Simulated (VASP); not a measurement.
# SrIr2 (Fd-3m) in VASP: single point with r2SCAN

Aim: the single point of SrIr2 with r2SCAN.

Program: VASP 6.6.1. These are calculated values, not measurements. Logs are shortened: lines on timing, memory, paths and dates and some standing lists are left out, and cuts for length are marked.

### Step 1. The cell of the first run

It takes space group Fd-3m (No. 227, cubic). Conventional cell: a = 7.848 Å, b = 7.848 Å, c = 7.848 Å, α = 90.00°, β = 90.00°, γ = 90.00°. Within 4.3 Å of Sr (site symmetry -43m) lie 12 Ir at 3.25 Å and 4 Sr at 3.40 Å. Ir (site symmetry -3m) has 6 Ir at 2.77 Å and 6 Sr at 3.25 Å within 3.7 Å.

### Step 2. Single point, r2SCAN (20.14 Å³/atom)

Input file POSCAR:

```
SrIr2
1.0
    0.0000000000      3.9238288838      3.9238288838
    3.9238288838      0.0000000000      3.9238288838
    3.9238288838      3.9238288838      0.0000000000
Sr Ir
2 4
Direct
    0.0000000000      0.0000000000      0.0000000000
    0.2500000000      0.2500000000      0.2500000000
    0.6250000000      0.6250000000      0.6250000000
    0.1250000000      0.6250000000      0.6250000000
    0.6250000000      0.6250000000      0.1250000000
    0.6250000000      0.1250000000      0.6250000000
```

Input file INCAR.step1:

```
PREC     = Accurate       # precision mode
ENCUT    = 520            # plane-wave cutoff, eV
ISMEAR   = 0              # smearing method
SIGMA    = 0.1            # smearing width, eV
LREAL    = False          # projectors in reciprocal space
LASPH    = True           # aspherical terms in the spheres
NELM     = 80             # most SCF steps
NBANDS   = 37             # bands
GGA      = PE             # functional
ALGO     = Normal         # electronic algorithm
EDIFF    = 1E-4           # SCF threshold, eV
LWAVE    = True           # write WAVECAR
LCHARG   = False          # write CHGCAR
```

Input file INCAR.step2:

```
PREC     = Accurate       # precision mode
ENCUT    = 520            # plane-wave cutoff, eV
EDIFF    = 1E-6           # SCF threshold, eV
ISMEAR   = 0              # smearing method
SIGMA    = 0.1            # smearing width, eV
LREAL    = False          # projectors in reciprocal space
LASPH    = True           # aspherical terms in the spheres
NELM     = 80             # most SCF steps
ALGO     = Normal         # electronic algorithm
ISIF     = 2              # what is computed and relaxed
LWAVE    = False          # write WAVECAR
LCHARG   = False          # write CHGCAR
METAGGA  = R2SCAN         # meta-GGA
LMIXTAU  = True         
NBANDS   = 37             # bands
ISTART   = 1
```

Input file KPOINTS:

```
Automatic mesh
0
Gamma
  8 8 8
```

Potentials or basis: VASP PAW PBE potentials, release 64 (Sr_sv, Ir).

The run is started by

```bash
cat potpaw_PBE.64/Sr_sv/POTCAR potpaw_PBE.64/Ir/POTCAR > POTCAR
cp INCAR.step1 INCAR
mpirun -np 1 vasp_std > vasp.out
cp INCAR.step2 INCAR
mpirun -np 1 vasp_std > vasp.out
```

OUTCAR:

```text
PREC = Accurate
   ENCUT = 520
   EDIFF = 1E-6
   ISMEAR = 0
   LREAL = False
   LASPH = True
   NELM = 80
   ISIF = 2
   METAGGA = R2SCAN
   ISTART = 1

 ion  position               nearest neighbor table
   1  0.000  0.000  0.000-   3 3.25   5 3.25   6 3.25   3 3.25   4 3.25   5 3.25   4 3.25   6 3.25
                             4 3.25   5 3.25   6 3.25   3 3.25   2 3.40   2 3.40   2 3.40   2 3.40
   2  0.250  0.250  0.250-   4 3.25   5 3.25   6 3.25   4 3.25   6 3.25   3 3.25   4 3.25   5 3.25
                             3 3.25   5 3.25   6 3.25   3 3.25   1 3.40   1 3.40   1 3.40   1 3.40
   3  0.625  0.625  0.625-   4 2.77   5 2.77   6 2.77   5 2.77   6 2.77   4 2.77   1 3.25   2 3.25
                             1 3.25   2 3.25   1 3.25   2 3.25
   4  0.125  0.625  0.625-   3 2.77   5 2.77   6 2.77   3 2.77   5 2.77   6 2.77   2 3.25   1 3.25
                             1 3.25   2 3.25   2 3.25   1 3.25
   5  0.625  0.625  0.125-   3 2.77   3 2.77   4 2.77   6 2.77   6 2.77   4 2.77   1 3.25   2 3.25
                             1 3.25   2 3.25   1 3.25   2 3.25
   6  0.625  0.125  0.625-   3 2.77   5 2.77   3 2.77   4 2.77   5 2.77   4 2.77   2 3.25   1 3.25
                             2 3.25   2 3.25   1 3.25   1 3.25

  LATTYP: Found a face centered cubic cell.
 ALAT       =     7.8476577676

  Lattice vectors:

 A1 = (   0.0000000000,   3.9238288838,   3.9238288838)
 A2 = (   3.9238288838,   0.0000000000,   3.9238288838)
 A3 = (   3.9238288838,   3.9238288838,   0.0000000000)

Analysis of symmetry for initial positions (statically):
=====================================================================
 Subroutine PRICEL returns:
 Original cell was already a primitive cell.

 Routine SETGRP: Setting up the symmetry group for a
 face centered cubic supercell.

 Subroutine GETGRP returns: Found 48 space group operations
 (whereof 24 operations were pure point group operations)
 out of a pool of 48 trial point group operations.

The static configuration has the point symmetry T_d .
 The point group associated with its full space group is O_h .

Analysis of symmetry for dynamics (positions and initial velocities):
=====================================================================
 Subroutine PRICEL returns:
 Original cell was already a primitive cell.

 Routine SETGRP: Setting up the symmetry group for a
 face centered cubic supercell.

 Subroutine GETGRP returns: Found 48 space group operations
 (whereof 24 operations were pure point group operations)
 out of a pool of 48 trial point group operations.

The dynamic configuration has the point symmetry T_d .
 The point group associated with its full space group is O_h .

 Subroutine INISYM returns: Found 48 space group operations
 (whereof 24 operations are pure point group operations),
 and found     1 'primitive' translations

----------------------------------------------------------------------------------------

                                     Primitive cell

  volume of cell :     120.8259

  direct lattice vectors                    reciprocal lattice vectors
     0.000000000  3.923828884  3.923828884    -0.127426556  0.127426556  0.127426556
     3.923828884  0.000000000  3.923828884     0.127426556 -0.127426556  0.127426556
     3.923828884  3.923828884  0.000000000     0.127426556  0.127426556 -0.127426556

  length of vectors
     5.549132024  5.549132024  5.549132024     0.220709269  0.220709269  0.220709269

  position of ions in fractional coordinates (direct lattice)
     0.000000000  0.000000000  0.000000000
     0.250000000  0.250000000  0.250000000
     0.625000000  0.625000000  0.625000000
     0.125000000  0.625000000  0.625000000
     0.625000000  0.625000000  0.125000000
     0.625000000  0.125000000  0.625000000

  ion indices of the primitive-cell ions
   primitive index   ion index
                 1           1
                 2           2
                 3           3
                 4           4
                 5           5
                 6           6

----------------------------------------------------------------------------------------

 KPOINTS: Automatic mesh

Automatic generation of k-mesh.
 Grid dimensions read from file:
 generate k-points for:    8    8    8

 Generating k-lattice:

  Cartesian coordinates                     Fractional coordinates (reciprocal lattice)
    -0.015928319  0.015928319  0.015928319     0.125000000  0.000000000  0.000000000
     0.015928319 -0.015928319  0.015928319     0.000000000  0.125000000  0.000000000
     0.015928319  0.015928319 -0.015928319     0.000000000  0.000000000  0.125000000

  Length of vectors
     0.027588659  0.027588659  0.027588659

  Shift w.r.t. Gamma in fractional coordinates (k-lattice)
     0.000000000  0.000000000  0.000000000

 Subroutine IBZKPT returns following result:
 ===========================================

 Found     29 irreducible k-points:

 Following reciprocal coordinates:
            Coordinates               Weight
  0.000000  0.000000  0.000000      1.000000
  0.125000  0.000000  0.000000      8.000000
  0.250000  0.000000  0.000000      8.000000
  0.375000  0.000000  0.000000      8.000000
  0.500000  0.000000  0.000000      4.000000
  0.125000  0.125000  0.000000      6.000000
[... 16 lines left out ...]
  0.500000  0.250000  0.125000     48.000000
 -0.375000  0.250000  0.125000     24.000000
 [... further k-points ...]
   k-points           NKPTS =     29   k-points in BZ     NKDIM =     29   number of bands    NBANDS=     37
   number of dos      NEDOS =    301   number of ions     NIONS =      6
   total plane-waves  NPLWV =  74088
   dimension x,y,z NGX =    42 NGY =   42 NGZ =   42
   dimension x,y,z NGXF=    84 NGYF=   84 NGZF=   84
   ions per type =               2   4
   NGX,Y,Z   is equivalent  to a cutoff of  12.58, 12.58, 12.58 a.u.
   NGXF,Y,Z  is equivalent  to a cutoff of  25.17, 25.17, 25.17 a.u.
 SYSTEM =  unknown system
   PREC   = accura    normal or accurate (medium, high low for compatibility)
   ISTART =      1    job   : 0-new  1-cont  2-samecut
   ICHARG =      0    charge: 1-file 2-atom 10-const
   ISPIN  =      1    spin polarized calculation?
   LNONCOLLINEAR =      F non collinear calculations
   LSORBIT =      F    spin-orbit coupling
   LASPH  =      T    aspherical Exc in radial PAW
   ENCUT  =  520.0 eV  38.22 Ry    6.18 a.u.  10.32 10.32 10.32*2*pi/ulx,y,z
   NELM   =     80;   NELMIN=  2; NELMDL=  0     # of ELM steps
   EDIFF  = 0.1E-05   stopping-criterion for ELM
   LREAL  =      F    real-space projection
   EDIFFG = 0.1E-04   stopping-criterion for IOM
   NSW    =      0    number of steps for IOM
   IBRION =     -1    ionic relax: 0-MD 1-quasi-New 2-CG
   NFREE  =      0    steps in history (QN), initial steepest desc. (CG)
   ISIF   =      2    stress and relaxation
   ISYM   =      2    0-nonsym 1-usesym 2-fastsym
   POTIM  = 0.5000    time-step for ionic-motion
   TEBEG  =    0.0;   TEEND  =   0.0 temperature during run
   PSTRESS=    0.0 pullay stress
   NELECT =      56.0000    total number of electrons
   NUPDOWN=      -1.0000    fix difference up-down
   EMIN   =  10.00;   EMAX   =-10.00  energy-range for DOS
   EFERMI =   0.00;   METHOD = LEGACY
   ISMEAR =     0;   SIGMA  =   0.10  broadening in eV -4-tet -1-fermi 0-gaus
   EFERMI_NEDOS =   21; number of points for ismear=-14 and -15
   IALGO  =     38    algorithm
   IMIX   =      4    mixing-type and parameters
     AMIX     =   0.40;   BMIX     =  1.00
     AMIX_MAG =   1.60;   BMIX_MAG =  1.00
  volume/ion in A,a.u.               =      20.14       135.90
  Fermi-wavevector in a.u.,A,eV,Ry     =   1.266925  2.394140 21.838685  1.605098
  Thomas-Fermi vector in A             =   2.400100
   LORBIT       =      0    0 simple, 1 ext, 2 COOP (PROOUT), +10 PAW based schemes
   METAGGA = R2SCAN    functional components
   LHFCALC =     F    Hartree Fock is set to
   AEXX    =    0.0000 exact exchange contribution
   IVDW    =     0    specifies the selected vdW correction
   LEPSILON=     F    determine dielectric tensor
   LRPA    =     F    only Hartree local field effects (RPA)
 non-spin polarized calculation
 Gauss-broadening in eV      SIGMA  =   0.10
  energy-cutoff  :      520.00
  volume of cell :      120.83
 maximum number of plane-waves:      3287
 NGX is ok and might be reduce to    42
   NGX = 21   NGY = 21   NGZ = 21

 number of electron      56.0000006 magnetization

 Free energy of the ion-electron system (eV)
  ---------------------------------------------------
  ext. energy  EPLUGINS =         0.00000000
  ---------------------------------------------------
  free energy    TOTEN  =      -241.57540020 eV

  energy without entropy =     -241.54133463  energy(sigma->0) =     -241.55836742

 E-fermi :   5.3874     XC(G=0): -12.3969

 val. band max:        5.3736540602   @ k =  -0.3750   0.3750   0.0000
 cond. band min:       5.3884634124   @ k =   0.5000   0.0000   0.0000
 fundamental gap:      0.0148093522
 Fermi energy:         5.3874145837

 k-point     1 :       0.0000    0.0000    0.0000
  band No.  band energies     occupation
      1     -30.2601      2.00000
      2     -30.0934      2.00000
      3     -11.9487      2.00000
      4     -11.9487      2.00000
      5     -11.9487      2.00000
      6     -11.5084      2.00000
[... 29 lines left out ...]
     36      10.1538      0.00000
     37      10.1538      0.00000

 k-point     2 :       0.1250    0.0000    0.0000
  band No.  band energies     occupation
      1     -30.2552      2.00000
      2     -30.0982      2.00000
      3     -11.9546      2.00000
      4     -11.9546      2.00000
      5     -11.9457      2.00000
      6     -11.5191      2.00000
[... 29 lines left out ...]
     36      10.0450      0.00000
     37      10.0450      0.00000

 k-point     3 :       0.2500    0.0000    0.0000
  band No.  band energies     occupation
      1     -30.2420      2.00000
      2     -30.1111      2.00000
      3     -11.9677      2.00000
      4     -11.9677      2.00000
      5     -11.9535      2.00000
      6     -11.5275      2.00000
[... 29 lines left out ...]
     36       9.7899      0.00000
     37       9.7899      0.00000
[... 761 lines left out ...]
 k-point    23 :       0.5000    0.2500    0.1250
  band No.  band energies     occupation
      1     -30.2142      2.00000
      2     -30.1384      2.00000
      3     -12.0583      2.00000
      4     -12.0045      2.00000
      5     -11.8635      2.00000
      6     -11.6067      2.00000
[... 29 lines left out ...]
     36       9.6245      0.00000
     37       9.8629      0.00000

 k-point    24 :      -0.3750    0.2500    0.1250
  band No.  band energies     occupation
      1     -30.2051      2.00000
      2     -30.1475      2.00000
      3     -12.0731      2.00000
      4     -12.0105      2.00000
      5     -11.8600      2.00000
      6     -11.6073      2.00000
[... 29 lines left out ...]
     36       9.6022      0.00000
     37      10.3816      0.00000

 [... further k-points ...]
[... 5 lines left out ...]
  --------------------------------------------------------------------------------------
  -------------------------------------------------------------------------------------
  Total       -5.6879213     -5.6879213     -5.6879213     -0.0000000      0.0000000      0.0000000
  in kB      -75.4230324    -75.4230324    -75.4230324     -0.0000000      0.0000000      0.0000000
  external PRESSURE =     -75.4230324 kB  Pullay stress =       0.0000000 kB

 VOLUME and BASIS-vectors are now :
 -----------------------------------------------------------------------------
  energy-cutoff  :      520.00
  volume of cell :      120.83
      direct lattice vectors                 reciprocal lattice vectors
     0.000000000  3.923828884  3.923828884    -0.127426556  0.127426556  0.127426556
     3.923828884  0.000000000  3.923828884     0.127426556 -0.127426556  0.127426556
     3.923828884  3.923828884  0.000000000     0.127426556  0.127426556 -0.127426556

 POSITION                                       TOTAL-FORCE (eV/Angst)
 -----------------------------------------------------------------------------------
      0.00000      0.00000      0.00000         0.000000      0.000000      0.000000
      1.96191      1.96191      1.96191        -0.000000     -0.000000     -0.000000
      4.90479      4.90479      4.90479         0.000000      0.000000      0.000000
      4.90479      2.94287      2.94287         0.000000      0.000000      0.000000
      2.94287      2.94287      4.90479         0.000000      0.000000      0.000000
      2.94287      4.90479      2.94287         0.000000      0.000000      0.000000
 -----------------------------------------------------------------------------------
    total drift:                                0.000000      0.000000      0.000000

  FREE ENERGIE OF THE ION-ELECTRON SYSTEM (eV)
  ---------------------------------------------------
  free  energy   TOTEN  =      -241.5754002038 eV

  energy  without entropy=     -241.5413346267  energy(sigma->0) =     -241.55836742
```

It took 15 min on 1 thread of Intel Xeon 8259CL, shared host; peak memory 0.35 GiB.

What came out:

```yaml
Free_energy: -241.5754 eV
Pressure: -7.5 GPa
Band_gap_on_the_k_mesh: zero (bands 28 and 29 overlap by 1.29 eV)
```

Levels at points of the mesh, in eV from the Fermi level:
| k point | band 25 | band 26 | band 27 | band 28 | band 29 | band 30 | band 31 | band 32 |
| --- | --- | --- | --- | --- | --- | --- | --- | --- |
| (0.00, 0.00, 0.00) | -0.19 | -0.19 | 1.12 | 1.12 | 1.23 | 1.43 | 1.43 | 1.43 |
| (0.50, 0.00, 0.00) | -0.43 | -0.43 | -0.40 | 0.00 | 0.00 | 1.92 | 2.19 | 2.71 |
| (0.50, 0.50, 0.00) | -1.59 | -1.59 | -0.31 | -0.31 | -0.15 | -0.15 | 2.00 | 2.00 |

Caveat: the cell stands under tension; the PAW data sets were made with another functional, which shifts forces and pressure a little; spin-orbit coupling is left out, which moves the levels of the heavy elements.
